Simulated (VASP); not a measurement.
# LaAl2BRu2 (P4/mmm) in VASP: a series of runs, part 2 of 2

VASP 6.6.1.

**3. Relaxation of cell and atoms, PBEsol**

This run uses another cell than the first one, of 16.73 Å³/atom.

The input, INCAR:

```
PREC = Accurate ; ENCUT = 600
EDIFF = 1E-6 ; ISMEAR = 1
SIGMA = 0.2 ; LREAL = F
LASPH = T ; NELM = 100
ALGO = Normal ; ISIF = 3
LWAVE = F ; LCHARG = F
GGA = PS ; IBRION = 2
NSW = 100 ; EDIFFG = -0.002
```

The input, KPOINTS:

```
regular mesh
0
Gamma
  8 8 6
```

The input, POSCAR:

```
LaAl2BRu2
1.0
    4.2105000000      0.0000000000      0.0000000000
    0.0000000000      4.2105000000      0.0000000000
    0.0000000000      0.0000000000      5.6613000000
La Al B Ru
1 2 1 2
Direct
    0.0000000000      0.0000000000      0.5000000000
    0.5000000000      0.5000000000      0.2537000000
    0.5000000000      0.5000000000      0.7463000000
    0.0000000000      0.0000000000      0.0000000000
    0.0000000000      0.5000000000      0.0000000000
    0.5000000000      0.0000000000      0.0000000000
```

Potentials or basis: VASP PAW PBE potentials, release 64 (La, Al, B, Ru_pv).

The run is started by

```sh
$ cat potpaw_PBE.64/La/POTCAR potpaw_PBE.64/Al/POTCAR potpaw_PBE.64/B/POTCAR potpaw_PBE.64/Ru_pv/POTCAR > POTCAR
$ mpirun -np 1 vasp_std > vasp.out
```

OUTCAR:

```text
PREC = Accurate
   ENCUT = 600
   EDIFF = 1E-6
   ISMEAR = 1
   LREAL = F
   LASPH = T
   NELM = 100
   ISIF = 3
   GGA = PS
   IBRION = 2
   NSW = 100
   EDIFFG = -0.002

 ion  position               nearest neighbor table
   1  0.000  0.000  0.500-   4 2.83   4 2.83   2 3.29   3 3.29   2 3.29   3 3.29   2 3.29   3 3.29
                             2 3.29   3 3.29
   2  0.500  0.500  0.254-   5 2.55   6 2.55   6 2.55   5 2.55   3 2.79   3 2.87   1 3.29   1 3.29
                             1 3.29   1 3.29
   3  0.500  0.500  0.746-   5 2.55   6 2.55   6 2.55   5 2.55   2 2.79   2 2.87   1 3.29   1 3.29
                             1 3.29   1 3.29
   4  0.000  0.000  0.000-   5 2.11   6 2.11   5 2.11   6 2.11   1 2.83   1 2.83
   5  0.000  0.500  0.000-   4 2.11   4 2.11   2 2.55   3 2.55   2 2.55   3 2.55   6 2.98   6 2.98
                             6 2.98   6 2.98
   6  0.500  0.000  0.000-   4 2.11   4 2.11   2 2.55   2 2.55   3 2.55   3 2.55   5 2.98   5 2.98
                             5 2.98   5 2.98

  LATTYP: Found a simple tetragonal cell.
 ALAT       =     4.2105000000
 C/A-ratio  =     1.3445671535

  Lattice vectors:

 A1 = (   4.2105000000,   0.0000000000,   0.0000000000)
 A2 = (   0.0000000000,   4.2105000000,   0.0000000000)
 A3 = (   0.0000000000,   0.0000000000,   5.6613000000)

Analysis of symmetry for initial positions (statically):
=====================================================================
 Subroutine PRICEL returns:
 Original cell was already a primitive cell.

 Routine SETGRP: Setting up the symmetry group for a
 simple tetragonal supercell.

 Subroutine GETGRP returns: Found 16 space group operations
 (whereof 16 operations were pure point group operations)
 out of a pool of 16 trial point group operations.

The static configuration has the point symmetry D_4h.

Analysis of symmetry for dynamics (positions and initial velocities):
[... 156 lines left out ...]
 NGX is ok and might be reduce to    36
   NGX = 17   NGY = 17   NGZ = 23

--------------------------------------- Ionic step        1  -------------------------------------------

 number of electron      47.9999991 magnetization

 Free energy of the ion-electron system (eV)
  ---------------------------------------------------
  ext. energy  EPLUGINS =         0.00000000
  ---------------------------------------------------
  free energy    TOTEN  =       -44.56750165 eV

  energy without entropy =      -44.57044588  energy(sigma->0) =      -44.56848306

------------------------ aborting loop because EDIFF is reached ----------------------------------------

  FORCE on cell =-STRESS in cart. coord.  units (eV):
  Direction    XX          YY          ZZ          XY          YZ          ZX
  --------------------------------------------------------------------------------------
  -------------------------------------------------------------------------------------
  Total       -1.7599910     -1.7599910     -1.4336042      0.0000000      0.0000000      0.0000000
  in kB      -28.0955482    -28.0955482    -22.8852848      0.0000000      0.0000000      0.0000000
  external PRESSURE =     -26.3587937 kB  Pullay stress =       0.0000000 kB
[... 101 lines left out ...]
  FREE ENERGIE OF THE ION-ELECTRON SYSTEM (eV)
  ---------------------------------------------------
  free  energy   TOTEN  =       -44.5818766431 eV

  energy  without entropy=      -44.5846148749  energy(sigma->0) =      -44.58278939

[... ionic steps 4 to 10 ...]

--------------------------------------- Ionic step       11  -------------------------------------------

 number of electron      47.9999992 magnetization

------------------------ aborting loop because EDIFF is reached ----------------------------------------
[... 75 lines left out ...]
--------------------------------------- Ionic step       13  -------------------------------------------

 number of electron      47.9999992 magnetization

 Free energy of the ion-electron system (eV)
  ---------------------------------------------------
  ext. energy  EPLUGINS =         0.00000000
  ---------------------------------------------------
  free energy    TOTEN  =       -44.58240252 eV

  energy without entropy =      -44.58526028  energy(sigma->0) =      -44.58335510

 E-fermi :   9.1695     XC(G=0): -11.5066

 val. band max:        9.1623272448   @ k =   0.5000   0.0000   0.1667
 cond. band min:       9.1711448279   @ k =   0.2500   0.0000   0.1667
 fundamental gap:      0.0088175831
 Fermi energy:         9.1695277393

 k-point     1 :       0.0000    0.0000    0.0000
  band No.  band energies     occupation
      1     -33.4397      2.00000
      2     -33.4397      2.00000
      3     -33.1600      2.00000
      4     -33.1600      2.00000
      5     -33.0020      2.00000
      6     -32.9547      2.00000
[... 733 lines left out ...]
     27      10.5686     -0.00000
     28      11.3754     -0.00000

 [... further k-points ...]
[... 5 lines left out ...]
  --------------------------------------------------------------------------------------
  -------------------------------------------------------------------------------------
  Total       -0.0064298     -0.0064298     -0.0116743      0.0000000      0.0000000     -0.0000000
  in kB       -0.1045329     -0.1045329     -0.1897967      0.0000000      0.0000000     -0.0000000
  external PRESSURE =      -0.1329541 kB  Pullay stress =       0.0000000 kB
[... 21 lines left out ...]
  FREE ENERGIE OF THE ION-ELECTRON SYSTEM (eV)
  ---------------------------------------------------
  free  energy   TOTEN  =       -44.5824025168 eV

  energy  without entropy=      -44.5852602756  energy(sigma->0) =      -44.58335510

 reached required accuracy - stopping structural energy minimisation
```

Wall time 10 min (1 thread of Intel Xeon 6975P-C (Granite Rapids), shared host); peak memory 0.43 GiB.

What came out:

```
Free energy                           : -44.5824 eV
Relaxed volume                        : 16.42 Å³/atom
Relaxed cell                          : a = 4.187 Å, b = 4.187 Å, c = 5.622 Å, α = 90.00°, β = 90.00°, γ = 90.00°
Space group after relaxing (to 0.1 Å) : P4/mmm (No. 123)
Energy gained by relaxing             : 2.5 meV/atom
Ionic steps                           : 13
Pressure after relaxing               : 0.0 GPa
Band gap on the k mesh                : zero (bands 24 and 25 overlap by 0.61 eV)
```

Step by step:
```csv
step,energy change (eV),largest force (eV/Å),pressure (GPa),volume (Å³)
1,0.0000,0.0584,-2.64,100.37
2,0.0129,0.2324,3.83,96.42
3,-0.0144,0.0595,-0.05,98.68
4,-0.0144,0.0618,0.01,98.65
5,-0.0148,0.0353,0.01,98.57
6,-0.0149,0.0156,0.04,98.51
7,-0.0149,0.0197,0.06,98.52
8,-0.0149,0.0047,-0.08,98.59
9,-0.0149,0.0030,-0.04,98.57
10,-0.0149,0.0033,0.00,98.57
11,-0.0149,0.0037,-0.06,98.57
12,-0.0149,0.0095,0.05,98.52
13,-0.0149,0.0015,-0.01,98.55
```

Final structure:
```cif
data_structure
_symmetry_space_group_name_H-M 'P 1'
_symmetry_Int_Tables_number 1
_cell_length_a 4.1868
_cell_length_b 4.1868
_cell_length_c 5.6221
_cell_angle_alpha 90.000
_cell_angle_beta 90.000
_cell_angle_gamma 90.000
_cell_volume 98.55
loop_
_atom_site_label
_atom_site_type_symbol
_atom_site_fract_x
_atom_site_fract_y
_atom_site_fract_z
_atom_site_occupancy
La1 La 0.00000 0.00000 0.50000 1
Al1 Al 0.50000 0.50000 0.25441 1
Al2 Al 0.50000 0.50000 0.74559 1
B1 B 0.00000 0.00000 0.00000 1
Ru1 Ru 0.00000 0.50000 0.00000 1
Ru2 Ru 0.50000 0.00000 0.00000 1
```

Levels at points of the mesh, in eV from the Fermi level:
| k point | band 20 | band 21 | band 22 | band 23 | band 24 | band 25 | band 26 | band 27 | band 28 |
| --- | --- | --- | --- | --- | --- | --- | --- | --- | --- |
| (0.00, 0.00, 0.00) | -1.01 | -1.01 | -0.94 | -0.94 | -0.52 | 0.94 | 1.04 | 1.50 | 1.87 |
| (0.50, 0.00, 0.00) | -2.53 | -2.15 | -1.84 | -0.68 | 0.02 | 0.22 | 0.71 | 1.38 | 2.25 |
| (0.50, 0.50, 0.00) | -1.83 | -1.83 | -1.13 | -1.13 | -0.77 | -0.39 | 1.54 | 1.54 | 2.30 |
| (0.00, 0.00, 0.50) | -1.50 | -1.29 | -0.89 | -0.89 | -0.44 | -0.38 | 1.04 | 2.20 | 2.20 |
| (0.50, 0.00, 0.50) | -2.58 | -1.76 | -1.71 | -1.52 | -1.44 | 1.01 | 1.66 | 2.03 | 2.10 |
| (0.50, 0.50, 0.50) | -2.19 | -2.12 | -0.78 | -0.40 | -0.13 | -0.13 | 1.45 | 1.45 | 2.21 |

Caveat: the PAW data sets were made with another functional, which shifts forces and pressure a little; spin-orbit coupling is left out, which moves the levels of the heavy elements.

**4. Single point, PBEsol**

This run uses another cell than the first one, of 16.73 Å³/atom.

The input, INCAR:

```
ALGO     = Normal         # electronic algorithm
EDIFF    = 1E-7           # SCF threshold, eV
ENCUT    = 520            # plane-wave cutoff, eV
GGA      = PS             # functional
ISIF     = 2              # what is computed and relaxed
ISMEAR   = 0              # smearing method
LASPH    = True           # aspherical terms in the spheres
LCHARG   = True           # write CHGCAR
LELF     = True           # ELF
LREAL    = False          # projectors in reciprocal space
LVHAR    = True         
LWAVE    = False          # write WAVECAR
NBANDS   = 33             # bands
NELM     = 100            # most SCF steps
PREC     = Accurate       # precision mode
SIGMA    = 0.1            # smearing width, eV
```

The input, KPOINTS:

```
k-points
0
Gamma
  4 4 4
```

POSCAR is that of step 3.

Potentials or basis: VASP PAW PBE potentials, release 64 (La, Al, B, Ru_pv).

The run is started by

```sh
$ cat potpaw_PBE.64/La/POTCAR potpaw_PBE.64/Al/POTCAR potpaw_PBE.64/B/POTCAR potpaw_PBE.64/Ru_pv/POTCAR > POTCAR
$ mpirun -np 1 vasp_std > vasp.out
```

OUTCAR:

```text
EDIFF = 1E-7
   ENCUT = 520
   GGA = PS
   ISIF = 2
   ISMEAR = 0
   LASPH = True
   LREAL = False
   NELM = 100
   PREC = Accurate

 ion  position               nearest neighbor table
   1  0.000  0.000  0.500-   4 2.83   4 2.83   2 3.29   3 3.29   2 3.29   3 3.29   2 3.29   3 3.29
                             2 3.29   3 3.29
   2  0.500  0.500  0.254-   5 2.55   6 2.55   6 2.55   5 2.55   3 2.79   3 2.87   1 3.29   1 3.29
                             1 3.29   1 3.29
[... 854 lines left out ...]
  -------------------------------------------------------------------------------------
  Total       -1.8195354     -1.8195354     -1.2433379      0.0000000      0.0000000     -0.0000000
  in kB      -29.0460839    -29.0460839    -19.8479760      0.0000000      0.0000000     -0.0000000
  external PRESSURE =     -25.9800479 kB  Pullay stress =       0.0000000 kB

 VOLUME and BASIS-vectors are now :
 -----------------------------------------------------------------------------
  energy-cutoff  :      520.00
  volume of cell :      100.37
      direct lattice vectors                 reciprocal lattice vectors
     4.210500000  0.000000000  0.000000000     0.237501484  0.000000000  0.000000000
     0.000000000  4.210500000  0.000000000     0.000000000  0.237501484  0.000000000
     0.000000000  0.000000000  5.661300000     0.000000000  0.000000000  0.176637875

 POSITION                                       TOTAL-FORCE (eV/Angst)
 -----------------------------------------------------------------------------------
      0.00000      0.00000      2.83065         0.000000      0.000000      0.000000
      2.10525      2.10525      1.43627         0.000000     -0.000000     -0.011382
      2.10525      2.10525      4.22503         0.000000     -0.000000      0.011382
      0.00000      0.00000      0.00000         0.000000      0.000000      0.000000
      0.00000      2.10525      0.00000         0.000000      0.000000      0.000000
      2.10525      0.00000      0.00000         0.000000      0.000000      0.000000
 -----------------------------------------------------------------------------------
    total drift:                                0.000000      0.000000     -0.000000

  FREE ENERGIE OF THE ION-ELECTRON SYSTEM (eV)
  ---------------------------------------------------
  free  energy   TOTEN  =       -44.5722756640 eV

  energy  without entropy=      -44.5605528008  energy(sigma->0) =      -44.56641423
```

stdout:

```text
POSCAR found type information on POSCAR LaAlB Ru
 POSCAR found :  4 types and       6 ions
 scaLAPACK will be used
 -----------------------------------------------------------------------------
|                                                                             |
|                                                                             |
|     You enforced a specific xc type in the INCAR file but a different       |
|     I HOPE YOU KNOW WHAT YOU ARE DOING!                                     |
|                                                                             |
 -----------------------------------------------------------------------------

 LDA part: xc-table for (Slater+PW92), standard interpolation
 POSCAR, INCAR and KPOINTS ok, starting setup
 FFT: planning ... GRIDC
 FFT: planning ... GRID_SOFT
 FFT: planning ... GRID
 WAVECAR not read
 entering main loop
```

Wall time 34 s (1 thread of Intel Xeon 6975P-C (Granite Rapids), shared host); peak memory 0.24 GiB.

Results:

| Quantity | Value |
| --- | --- |
| Free energy | -44.5723 eV |
| Pressure | -2.6 GPa |
| Largest force | 0.011 eV/Å |
| Band gap on the k mesh | zero (bands 24 and 25 overlap by 0.59 eV) |

Forces on the atoms (eV/Å):
```
La   0.000  0.000  0.000
Al   0.000  0.000 -0.011
Al   0.000  0.000  0.011
B    0.000  0.000  0.000
Ru   0.000  0.000  0.000
Ru   0.000  0.000  0.000
```

Levels at points of the mesh, in eV from the Fermi level:
```tsv
k point	band 20	band 21	band 22	band 23	band 24	band 25	band 26	band 27	band 28	band 29
(0.00, 0.00, 0.00)	-1.12	-1.12	-1.03	-1.03	-0.64	0.82	0.88	1.38	1.75	1.75
(0.50, 0.00, 0.00)	-2.59	-2.21	-1.92	-0.76	-0.08	0.15	0.61	1.25	2.09	2.27
(0.50, 0.50, 0.00)	-1.90	-1.90	-1.20	-1.20	-0.86	-0.50	1.37	1.37	2.13	2.29
(0.00, 0.00, 0.50)	-1.60	-1.37	-0.99	-0.99	-0.55	-0.43	0.88	2.06	2.06	2.27
(0.50, 0.00, 0.50)	-2.63	-1.84	-1.76	-1.60	-1.52	0.93	1.52	1.90	1.96	2.16
(0.50, 0.50, 0.50)	-2.25	-2.18	-0.87	-0.51	-0.25	-0.25	1.28	1.28	2.06	2.30
```

Caveat: the k points lie up to 0.37 Å⁻¹ apart, too coarse for converged energies and pressures of a metal; the PAW data sets were made with another functional, which shifts forces and pressure a little; spin-orbit coupling is left out, which moves the levels of the heavy elements.

**5. Summary**

| task | cell | k mesh | cutoff (eV) | smearing | gap on the mesh (eV) | pressure (GPa) |
| --- | --- | --- | --- | --- | --- | --- |
| single point | a = 4.186, b = 4.186, c = 5.624 Å, 6 atoms, atomic positions A | 8 × 8 × 6 | 520 | methfessel-paxton 0.2 eV | none | 0.0 |
| relaxation of cell and atoms | relaxed from a = 4.210, b = 4.210, c = 5.661 Å, 6 atoms, atomic positions B | 8 × 8 × 6 | 600 | methfessel-paxton 0.2 eV | none | 0.0 |
| single point | a = 4.210, b = 4.210, c = 5.661 Å, 6 atoms, atomic positions B | 4 × 4 × 4 | 520 | gaussian 0.1 eV | none | -2.6 |

Alike in all rows: level PBEsol; potentials or basis VASP PAW PBE potentials, release 64 (La, Al, B, Ru_pv); no spin polarisation.

Caveats: some runs use coarse meshes; the PAW data sets were made with another functional, which shifts forces and pressure a little; spin-orbit coupling is left out, which moves the levels of the heavy elements.

Total energies depend on the potentials used, so only differences within one code and one set of settings carry meaning.

The gap in the log of VASP goes by the Fermi energy; the results here count the filled bands.